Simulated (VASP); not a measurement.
# Hf7MgO16 (a cell with a defect) in VASP: settings compared, part 2 of 2

VASP 6.6.1. Earlier steps stand in the parts before.

## 4. Single point, LDA

Contents of INCAR:

```
SYSTEM = Hf7MgO16
PREC     = Accurate       ! precision mode
ENCUT    = 520            ! plane-wave cutoff, eV
EDIFF    = 1E-6           ! SCF threshold, eV
ISMEAR   = -1             ! smearing method
SIGMA    = 0.01           ! smearing width, eV
LREAL    = .FALSE.        ! projectors in reciprocal space
LASPH    = .TRUE.         ! aspherical terms in the spheres
NELM     = 120            ! most SCF steps
ALGO     = Normal         ! electronic algorithm
ISIF     = 2              ! what is computed and relaxed
LWAVE    = .FALSE.        ! write WAVECAR
LCHARG   = .FALSE.        ! write CHGCAR
NELECT   = 170.0        
NBANDS   = 102            ! bands
GGA_COMPAT= .FALSE.
```

Contents of KPOINTS:

```
Automatic mesh
0
Gamma
  1 1 1
  0.25 0.25 0.25
```

Contents of POSCAR:

```
Hf7MgO16
1.0
    0.0000000000      5.0697034780      5.1017273329
    5.2943205230      0.0000000000      5.1017273329
    5.2943205230      5.0697034780      0.0000000000
Hf Mg O
7 1 16
Direct
    0.2419266292      0.0075873347      0.0242886533
    0.2767290681      0.4703886224      0.9963996191
    0.7753294659      0.9728828572      0.4934489066
    0.2247331686      0.0239202874      0.5103348555
    0.7231265541      0.5294452972      0.0113659905
    0.2455833240      0.4946526430      0.4791678003
    0.7565311712      0.9941804179      0.9726968855
    0.7119848055      0.5069220475      0.5352141290
    0.0337066398      0.3241465856      0.0509564183
    0.5389291978      0.8464782228      0.5275654735
    0.3906081681      0.4583615663      0.6762453953
    0.9122566124      0.9667623551      0.1607715677
    0.1368815739      0.3716707649      0.3448169908
    0.6004328648      0.8931228437      0.8450277470
    0.3450353648      0.6530426230      0.1168264770
    0.8469928209      0.1454830230      0.6161093312
    0.1363942001      0.8609959518      0.4027388857
    0.6273776270      0.3596094181      0.9140644612
    0.4031527007      0.0880746833      0.1364604642
    0.9028885096      0.5942343203      0.6564700203
    0.2070077838      0.1622368829      0.7156955163
    0.7257495186      0.6649029592      0.1966140428
    0.0918121871      0.7889213406      0.8401797595
    0.5839985701      0.2881034125      0.3447076747
```

Potentials or basis: VASP PAW LDA potentials, release 64 (Hf_pv, Mg, O).

On the command line:

```console
cat potpaw_LDA.64/Hf_pv/POTCAR potpaw_LDA.64/Mg/POTCAR potpaw_LDA.64/O/POTCAR > POTCAR
mpirun -np 1 vasp_std > vasp.out
```

It took 2 min on 1 thread of Intel Xeon (Emerald Rapids), shared host; peak memory 0.37 GiB.

The run converged. Its results:

```yaml
Free_energy: -242.3124 eV
Largest_force: 0.482 eV/Å
```

Forces on the atoms (eV/Å):
```
Hf   0.235  0.065  0.125
Hf  -0.146  0.078  0.005
Hf  -0.065 -0.041 -0.030
Hf  -0.078 -0.133  0.130
Hf   0.040  0.014 -0.081
Hf  -0.175  0.024 -0.059
Hf  -0.173  0.033 -0.008
Mg   0.021 -0.040 -0.057
O   -0.052 -0.053  0.149
O    0.312 -0.205  0.161
O    0.153 -0.200 -0.334
O    0.052 -0.035  0.024
O   -0.320  0.352  0.077
O   -0.073  0.189 -0.029
O    0.105  0.017  0.031
O   -0.056  0.286 -0.257
O    0.022 -0.112 -0.111
O    0.181  0.013 -0.259
O   -0.015 -0.258  0.015
O    0.198  0.030  0.306
O   -0.105  0.149 -0.125
O   -0.200 -0.338  0.063
O    0.084  0.082  0.111
O    0.054  0.084  0.154
```

Levels at points of the mesh, in eV from the Fermi level:
```
           k point  band 83  band 84  band 85  band 86  band 87  band 88
(0.25, 0.25, 0.25)    -0.56    -0.43    -0.27     4.00     4.25     4.35
```

Caveat: the cell carries a net charge on a neutralising background, which shifts energy and pressure; the cell is charged against a uniform background, so pressure and absolute levels hang on convention; spin-orbit coupling is left out, which moves the levels of the heavy elements.

## 5. Single point, r2SCAN

POSCAR is that of step 4.

Contents of INCAR.step1:

```
SYSTEM = Hf7MgO16
  PREC = Accurate
  ENCUT = 580
  ISMEAR = -1
  SIGMA = 0.01
  LREAL = .FALSE.
  LASPH = .TRUE.
  NELM = 120
  NBANDS = 102
  NELECT = 170.0
  GGA = PE
  ALGO = Normal
  EDIFF = 1E-5
  LWAVE = .TRUE.
  LCHARG = .FALSE.
  GGA_COMPAT = .FALSE.
```

Contents of INCAR.step2:

```
SYSTEM = Hf7MgO16
  PREC = Accurate
  ENCUT = 580
  EDIFF = 1E-6
  ISMEAR = -1
  SIGMA = 0.01
  LREAL = .FALSE.
  LASPH = .TRUE.
  NELM = 120
  ALGO = Normal
  ISIF = 2
  LWAVE = .FALSE.
  LCHARG = .FALSE.
  METAGGA = R2SCAN
  LMIXTAU = .TRUE.
  NBANDS = 102
  NELECT = 170.0
  ISTART = 1
  GGA_COMPAT = .FALSE.
```

KPOINTS is that of step 4.

Potentials or basis: VASP PAW PBE potentials, release 64 (Hf_pv, Mg, O).

On the command line:

```console
cat potpaw_PBE.64/Hf_pv/POTCAR potpaw_PBE.64/Mg/POTCAR potpaw_PBE.64/O/POTCAR > POTCAR
cp INCAR.step1 INCAR
mpirun -np 1 vasp_std > vasp.out
cp INCAR.step2 INCAR
mpirun -np 1 vasp_std > vasp.out
```

OUTCAR:

```text
SYSTEM = Hf7MgO16
   PREC = Accurate
   ENCUT = 580
   EDIFF = 1E-6
   ISMEAR = -1
   LREAL = .FALSE.
   LASPH = .TRUE.
   NELM = 120
   ISIF = 2
   METAGGA = R2SCAN
   NELECT = 170.0
   ISTART = 1

 ion  position               nearest neighbor table
   1  0.242  0.008  0.024-  21 2.02   9 2.11  19 2.12  15 2.13  12 2.19  14 2.19  17 2.25   2 3.43
                             3 3.44   7 3.49   6 3.50   5 3.52   4 3.57   6 3.73   7 3.74   4 3.77
   2  0.277  0.470  0.996-  23 2.05  13 2.08  18 2.10  11 2.11   9 2.26  15 2.26  19 2.27   8 3.30
                             1 3.43   4 3.48   5 3.50   7 3.51   6 3.53   5 3.74   4 3.76   6 3.81
   3  0.775  0.973  0.493-  24 2.04  14 2.14  17 2.16  12 2.16  10 2.17  16 2.23  20 2.26   1 3.44
                             5 3.48   6 3.48   4 3.50   8 3.51   7 3.53   4 3.73   5 3.76   7 3.80
   4  0.225  0.024  0.510-  10 2.01  13 2.08  21 2.14  17 2.16  23 2.18  16 2.25  19 2.28   7 3.42
                             6 3.42   2 3.48   3 3.50   1 3.57   8 3.66   8 3.68   3 3.73   2 3.76
   5  0.723  0.529  0.011-   9 2.05  22 2.07  20 2.17  14 2.18  18 2.19  24 2.23  15 2.25   7 3.40
                             6 3.48   3 3.48   2 3.50   1 3.52   8 3.62   8 3.72   2 3.74   3 3.76
   6  0.246  0.495  0.479-  11 2.01  20 2.10  15 2.16  13 2.18  24 2.19  21 2.20  17 2.23   4 3.42
                             5 3.48   3 3.48   1 3.50   2 3.53   8 3.61   8 3.62   1 3.73   2 3.81
[... 634 lines left out ...]
 [bands above 97 left out]

------------------------ aborting loop because EDIFF is reached ----------------------------------------

  FORCE on cell =-STRESS in cart. coord.  units (eV):
  Direction    XX          YY          ZZ          XY          YZ          ZX
  --------------------------------------------------------------------------------------
  -------------------------------------------------------------------------------------
  Total        1.1622639     -0.3415939      1.6867573     -0.7967824      0.7406995     -1.0962708
  in kB        6.7994738     -1.9983917      9.8678641     -4.6613348      4.3332389     -6.4134011
  external PRESSURE =       4.8896487 kB  Pullay stress =       0.0000000 kB

 VOLUME and BASIS-vectors are now :
 -----------------------------------------------------------------------------
  energy-cutoff  :      580.00
  volume of cell :      273.87
      direct lattice vectors                 reciprocal lattice vectors
     0.000000000  5.069703478  5.101727333    -0.094440825  0.098625098  0.098006022
     5.294320523  0.000000000  5.101727333     0.094440825 -0.098625098  0.098006022
     5.294320523  5.069703478  0.000000000     0.094440825  0.098625098 -0.098006022

 POSITION                                       TOTAL-FORCE (eV/Angst)
 -----------------------------------------------------------------------------------
      0.16876      1.34963      1.27295         0.195799      0.006884      0.051587
      7.76565      6.45438      3.81159        -0.127294      0.023245     -0.049031
      7.76323      6.43233      8.91890        -0.032867     -0.106394     -0.135049
      2.82852      3.72658      1.26856        -0.104760     -0.105506      0.084799
      2.86323      3.72366      6.39028        -0.056029      0.062319     -0.170309
      5.15572      3.67427      3.77648        -0.142457      0.096724     -0.144770
[... 16 lines left out ...]
      8.62498      4.72492      4.49326         0.064361      0.097894      0.083484
      3.35030      4.70827      4.44923         0.047110      0.083739      0.152749
 -----------------------------------------------------------------------------------
    total drift:                               -0.000121      0.002237      0.001372

  FREE ENERGIE OF THE ION-ELECTRON SYSTEM (eV)
  ---------------------------------------------------
  free  energy   TOTEN  =      -494.8361792936 eV

  energy  without entropy=     -494.8361792936  energy(sigma->0) =     -494.83617929
```

It took 18 min on 1 thread of Intel Xeon 8481C, shared host; peak memory 0.58 GiB.

Results:

```
Free energy   : -494.8362 eV
Largest force : 0.360 eV/Å
```

Forces in eV/Å, atoms in the order of the input:
```
Hf   0.196  0.007  0.052
Hf  -0.127  0.023 -0.049
Hf  -0.033 -0.106 -0.135
Hf  -0.105 -0.106  0.085
Hf  -0.056  0.062 -0.170
Hf  -0.142  0.097 -0.145
Hf  -0.120  0.069 -0.059
Mg   0.001 -0.009 -0.038
O   -0.005 -0.048  0.147
O    0.240 -0.155  0.082
O    0.103 -0.144 -0.244
O    0.031 -0.027  0.005
O   -0.216  0.209  0.080
O   -0.069  0.134  0.052
O    0.107 -0.051  0.121
O   -0.007  0.180 -0.112
O    0.008 -0.049 -0.031
O    0.137  0.021 -0.121
O    0.000 -0.201  0.089
O    0.148 -0.024  0.327
O   -0.080  0.160 -0.164
O   -0.121 -0.224 -0.008
O    0.064  0.098  0.083
O    0.047  0.084  0.153
```

Levels at points of the mesh, in eV from the Fermi level:
```csv
k point,band 81,band 82,band 83,band 84,band 85,band 86,band 87,band 88,band 89,band 90
"(0.25, 0.25, 0.25)",-0.88,-0.69,-0.60,-0.48,-0.31,4.63,4.87,4.98,5.12,5.21
```

Caveat: the cell carries a net charge on a neutralising background, which shifts energy and pressure; the cell is charged against a uniform background, so pressure and absolute levels hang on convention; the PAW data sets were made with another functional, which shifts forces and pressure a little; spin-orbit coupling is left out, which moves the levels of the heavy elements.
